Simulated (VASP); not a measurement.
# CdBr2 (R-3m) in VASP: a series of runs, part 2 of 2

VASP 6.6.1.

### 4 Single point, PBEsol

INCAR reads:

```
SYSTEM = CdBr2
ALGO     = Normal         ! electronic algorithm
EDIFF    = 1E-6           ! SCF threshold, eV
ENCUT    = 520            ! plane-wave cutoff, eV
GGA      = PS             ! functional
ISIF     = 2              ! what is computed and relaxed
ISMEAR   = 0              ! smearing method
LASPH    = .True.         ! aspherical terms in the spheres
LCHARG   = .False.        ! write CHGCAR
LREAL    = .False.        ! projectors in reciprocal space
LWAVE    = .False.        ! write WAVECAR
NBANDS   = 20             ! bands
NELM     = 80             ! most SCF steps
PREC     = Accurate       ! precision mode
SIGMA    = 0.05           ! smearing width, eV
```

KPOINTS reads:

```
k-points
0
Gamma
  6 6 6
  0 0 0
```

POSCAR reads:

```
CdBr2
1.0
    1.9431395165      1.1218721229      6.4290829618
   -1.9431395165      1.1218721229      6.4290829618
    0.0000000000     -2.2437442458      6.4290829618
Cd Br
1 2
Direct
    0.0000000000      0.0000000000      0.0000000000
    0.2500000000      0.2500000000      0.2500000000
    0.7500000000      0.7500000000      0.7500000000
```

Potentials or basis: VASP PAW PBE potentials, release 64 (Cd, Br).

Launch:

```bash
$ cat potpaw_PBE.64/Cd/POTCAR potpaw_PBE.64/Br/POTCAR > POTCAR
$ mpirun -np 1 vasp_std > vasp.out
```

OUTCAR:

```text
SYSTEM = CdBr2
   EDIFF = 1E-6
   ENCUT = 520
   GGA = PS
   ISIF = 2
   ISMEAR = 0
   LASPH = .True.
   LREAL = .False.
   NELM = 80
   PREC = Accurate

 ion  position               nearest neighbor table
   1  0.000  0.000  0.000-   3 2.76   2 2.76   3 2.76   3 2.76   2 2.76   2 2.76
   2  0.250  0.250  0.250-   1 2.76   1 2.76   1 2.76
   3  0.750  0.750  0.750-   1 2.76   1 2.76   1 2.76

  LATTYP: Found a trigonal (rhomboedric) cell.
 ALAT       =     6.8093682505
 COS(alpha) =     0.8371362912

  Lattice vectors:

 A1 = (   1.9431395165,   1.1218721229,   6.4290829618)
 A2 = (  -1.9431395165,   1.1218721229,   6.4290829618)
 A3 = (   0.0000000000,  -2.2437442458,   6.4290829618)

Analysis of symmetry for initial positions (statically):
=====================================================================
 Subroutine PRICEL returns:
 Original cell was already a primitive cell.

 Routine SETGRP: Setting up the symmetry group for a
 trigonal (rhombohedral) supercell.

 Subroutine GETGRP returns: Found 12 space group operations
 (whereof 12 operations were pure point group operations)
 out of a pool of 12 trial point group operations.

The static configuration has the point symmetry D_3d.

Analysis of symmetry for dynamics (positions and initial velocities):
=====================================================================
 Subroutine PRICEL returns:
 Original cell was already a primitive cell.

 Routine SETGRP: Setting up the symmetry group for a
 trigonal (rhombohedral) supercell.

 Subroutine GETGRP returns: Found 12 space group operations
 (whereof 12 operations were pure point group operations)
 out of a pool of 12 trial point group operations.

The dynamic configuration has the point symmetry D_3d.

 Subroutine INISYM returns: Found 12 space group operations
 (whereof 12 operations are pure point group operations),
 and found     1 'primitive' translations

----------------------------------------------------------------------------------------

                                     Primitive cell

  volume of cell :      84.0906

  direct lattice vectors                    reciprocal lattice vectors
     1.943139517  1.121872123  6.429082962     0.257315543  0.148561198  0.051847726
    -1.943139517  1.121872123  6.429082962    -0.257315543  0.148561198  0.051847726
     0.000000000 -2.243744246  6.429082962     0.000000000 -0.297122396  0.051847726

  length of vectors
     6.809368250  6.809368250  6.809368250     0.301612176  0.301612176  0.301612176

  position of ions in fractional coordinates (direct lattice)
     0.000000000  0.000000000  0.000000000
     0.250000000  0.250000000  0.250000000
     0.750000000  0.750000000  0.750000000

  ion indices of the primitive-cell ions
   primitive index   ion index
                 1           1
                 2           2
                 3           3

----------------------------------------------------------------------------------------

 KPOINTS: k-points

Automatic generation of k-mesh.
 Grid dimensions read from file:
 generate k-points for:    6    6    6

 Generating k-lattice:

  Cartesian coordinates                     Fractional coordinates (reciprocal lattice)
     0.042885924  0.024760200  0.008641288     0.166666667 -0.000000000  0.000000000
    -0.042885924  0.024760200  0.008641288    -0.000000000  0.166666667  0.000000000
     0.000000000 -0.049520399  0.008641288     0.000000000  0.000000000  0.166666667

  Length of vectors
     0.050268696  0.050268696  0.050268696

  Shift w.r.t. Gamma in fractional coordinates (k-lattice)
     0.000000000  0.000000000  0.000000000

 Subroutine IBZKPT returns following result:
 ===========================================

 Found     32 irreducible k-points:

 Following reciprocal coordinates:
            Coordinates               Weight
  0.000000  0.000000  0.000000      1.000000
  0.166667  0.000000  0.000000      6.000000
  0.333333  0.000000  0.000000      6.000000
  0.500000  0.000000  0.000000      3.000000
  0.166667  0.166667  0.000000      6.000000
  0.333333  0.166667  0.000000     12.000000
[... 16 lines left out ...]
  0.500000  0.500000  0.166667      6.000000
 -0.333333  0.500000  0.166667     12.000000
 [... further k-points ...]
   k-points           NKPTS =     32   k-points in BZ     NKDIM =     32   number of bands    NBANDS=     20
   number of dos      NEDOS =    301   number of ions     NIONS =      3
   total plane-waves  NPLWV = 157464
   dimension x,y,z NGX =    54 NGY =   54 NGZ =   54
   dimension x,y,z NGXF=   108 NGYF=  108 NGZF=  108
   ions per type =               1   2
   NGX,Y,Z   is equivalent  to a cutoff of  13.18, 13.18, 13.18 a.u.
   NGXF,Y,Z  is equivalent  to a cutoff of  26.37, 26.37, 26.37 a.u.
 SYSTEM =  CdBr2
   PREC   = accura    normal or accurate (medium, high low for compatibility)
   ISTART =      0    job   : 0-new  1-cont  2-samecut
   ICHARG =      2    charge: 1-file 2-atom 10-const
   ISPIN  =      1    spin polarized calculation?
   LNONCOLLINEAR =      F non collinear calculations
   LSORBIT =      F    spin-orbit coupling
   LASPH  =      T    aspherical Exc in radial PAW
   ENCUT  =  520.0 eV  38.22 Ry    6.18 a.u.  12.66 12.66 12.66*2*pi/ulx,y,z
   NELM   =     80;   NELMIN=  2; NELMDL= -5     # of ELM steps
   EDIFF  = 0.1E-05   stopping-criterion for ELM
   LREAL  =      F    real-space projection
   EDIFFG = 0.1E-04   stopping-criterion for IOM
   NSW    =      0    number of steps for IOM
   IBRION =     -1    ionic relax: 0-MD 1-quasi-New 2-CG
   NFREE  =      0    steps in history (QN), initial steepest desc. (CG)
   ISIF   =      2    stress and relaxation
   ISYM   =      2    0-nonsym 1-usesym 2-fastsym
   POTIM  = 0.5000    time-step for ionic-motion
   TEBEG  =    0.0;   TEEND  =   0.0 temperature during run
   PSTRESS=    0.0 pullay stress
   NELECT =      26.0000    total number of electrons
   NUPDOWN=      -1.0000    fix difference up-down
   EMIN   =  10.00;   EMAX   =-10.00  energy-range for DOS
   EFERMI =   0.00;   METHOD = LEGACY
   ISMEAR =     0;   SIGMA  =   0.05  broadening in eV -4-tet -1-fermi 0-gaus
   EFERMI_NEDOS =   21; number of points for ismear=-14 and -15
   IALGO  =     38    algorithm
   IMIX   =      4    mixing-type and parameters
     AMIX     =   0.40;   BMIX     =  1.00
     AMIX_MAG =   1.60;   BMIX_MAG =  1.00
  volume/ion in A,a.u.               =      28.03       189.16
  Fermi-wavevector in a.u.,A,eV,Ry     =   1.107006  2.091938 16.673434  1.225463
  Thomas-Fermi vector in A             =   2.243515
   LORBIT       =      0    0 simple, 1 ext, 2 COOP (PROOUT), +10 PAW based schemes
   GGA     = PS    functional components
   LHFCALC =     F    Hartree Fock is set to
   AEXX    =    0.0000 exact exchange contribution
   IVDW    =     0    specifies the selected vdW correction
   LEPSILON=     F    determine dielectric tensor
   LRPA    =     F    only Hartree local field effects (RPA)
 non-spin polarized calculation
 Gauss-broadening in eV      SIGMA  =   0.05
  energy-cutoff  :      520.00
  volume of cell :       84.09
 maximum number of plane-waves:      2282
 NGX is ok and might be reduce to    54
   NGX = 25   NGY = 25   NGZ = 25

 number of electron      25.9999999 magnetization

 Free energy of the ion-electron system (eV)
  ---------------------------------------------------
  ext. energy  EPLUGINS =         0.00000000
  ---------------------------------------------------
  free energy    TOTEN  =        -7.42793245 eV

  energy without entropy =       -7.42793245  energy(sigma->0) =       -7.42793245

 E-fermi :   0.2851     XC(G=0):  -9.0508

 val. band max:        0.0181595518   @ k =   0.5000   0.5000   0.5000
 cond. band min:       2.7707757024   @ k =   0.0000   0.0000   0.0000
 fundamental gap:      2.7526161507
 Fermi energy:         0.2851103904

 k-point     1 :       0.0000    0.0000    0.0000
  band No.  band energies     occupation
      1     -14.0279      2.00000
      2     -13.4252      2.00000
      3      -7.0497      2.00000
      4      -7.0497      2.00000
      5      -6.9383      2.00000
      6      -6.7277      2.00000
[... 12 lines left out ...]
     19      10.6854      0.00000
[... 513 lines left out ...]
      4      -6.8912      2.00000
      5      -6.7687      2.00000
      6      -6.6913      2.00000
[... 12 lines left out ...]
     19      10.2660      0.00000
     20      11.3027      0.00000

 [... further k-points ...]

------------------------ aborting loop because EDIFF is reached ----------------------------------------

  FORCE on cell =-STRESS in cart. coord.  units (eV):
  Direction    XX          YY          ZZ          XY          YZ          ZX
  --------------------------------------------------------------------------------------
  -------------------------------------------------------------------------------------
  Total        0.7630812      0.7630812      0.0699205      0.0000000     -0.0000000      0.0000000
  in kB       14.5389723     14.5389723      1.3321933      0.0000000     -0.0000000      0.0000000
  external PRESSURE =      10.1367127 kB  Pullay stress =       0.0000000 kB

 VOLUME and BASIS-vectors are now :
 -----------------------------------------------------------------------------
  energy-cutoff  :      520.00
  volume of cell :       84.09
      direct lattice vectors                 reciprocal lattice vectors
     1.943139517  1.121872123  6.429082962     0.257315543  0.148561198  0.051847726
    -1.943139517  1.121872123  6.429082962    -0.257315543  0.148561198  0.051847726
     0.000000000 -2.243744246  6.429082962     0.000000000 -0.297122396  0.051847726

 POSITION                                       TOTAL-FORCE (eV/Angst)
 -----------------------------------------------------------------------------------
      0.00000      0.00000      0.00000         0.000000      0.000000      0.000000
      0.00000      0.00000      4.82181         0.000000     -0.000000      0.058227
      0.00000      0.00000     14.46544         0.000000     -0.000000     -0.058227
 -----------------------------------------------------------------------------------
    total drift:                                0.000000      0.000000     -0.000000

  FREE ENERGIE OF THE ION-ELECTRON SYSTEM (eV)
  ---------------------------------------------------
  free  energy   TOTEN  =        -7.4279324521 eV

  energy  without entropy=       -7.4279324521  energy(sigma->0) =       -7.42793245
```

It took 4.4 min on 1 thread of Intel Xeon 8259CL, shared host; peak memory 0.41 GiB.

What came out:

| Property | Result |
| --- | --- |
| Free energy | -7.4279 eV |
| Pressure | 1.0 GPa |
| Largest force | 0.058 eV/Å |
| Band gap on the k mesh | 2.75 eV (least direct gap 2.87 eV) |

Forces in eV/Å, atoms in the order of the input:
```
Cd   0.000  0.000  0.000
Br   0.000  0.000  0.058
Br   0.000  0.000 -0.058
```

Levels at points of the mesh, in eV from the valence-band top:
| k point | band 10 | band 11 | band 12 | band 13 | band 14 | band 15 | band 16 | band 17 |
| --- | --- | --- | --- | --- | --- | --- | --- | --- |
| (0.00, 0.00, 0.00) | -0.44 | -0.44 | -0.11 | -0.11 | 2.75 | 5.27 | 8.12 | 8.12 |
| (0.50, 0.00, 0.00) | -1.88 | -1.38 | -0.91 | -0.40 | 3.97 | 6.24 | 7.68 | 8.33 |
| (0.50, 0.50, 0.00) | -1.56 | -1.56 | -0.15 | -0.15 | 3.27 | 5.37 | 7.43 | 8.25 |
| (0.50, 0.50, 0.50) | -0.56 | -0.56 | 0.00 | 0.00 | 4.09 | 5.24 | 8.34 | 8.34 |

Caveat: the PAW data sets were made with another functional, which shifts forces and pressure a little. A k mesh can miss the band edges.

### 5 Overview

| cell | gap on the mesh (eV) | pressure (GPa) | largest force (eV/Å) |
| --- | --- | --- | --- |
| a = 6.990 Å, angles 31.8°, 3 atoms | 2.69 | 1.1 | 0.16 |
| a = 6.482 Å, angles 36.0°, 3 atoms | 2.60 | 0.8 | 0.09 |
| a = 6.809 Å, angles 33.2°, 3 atoms | 2.75 | 1.0 | 0.06 |

Alike in all rows: task single point; level PBEsol; potentials or basis VASP PAW PBE potentials, release 64 (Cd, Br); no spin polarisation; k mesh 6 × 6 × 6; cutoff (eV) 520; smearing gaussian 0.05 eV.

Caveats: the PAW data sets were made with another functional, which shifts forces and pressure a little.

Absolute energies hang on the potentials; compare differences alone.
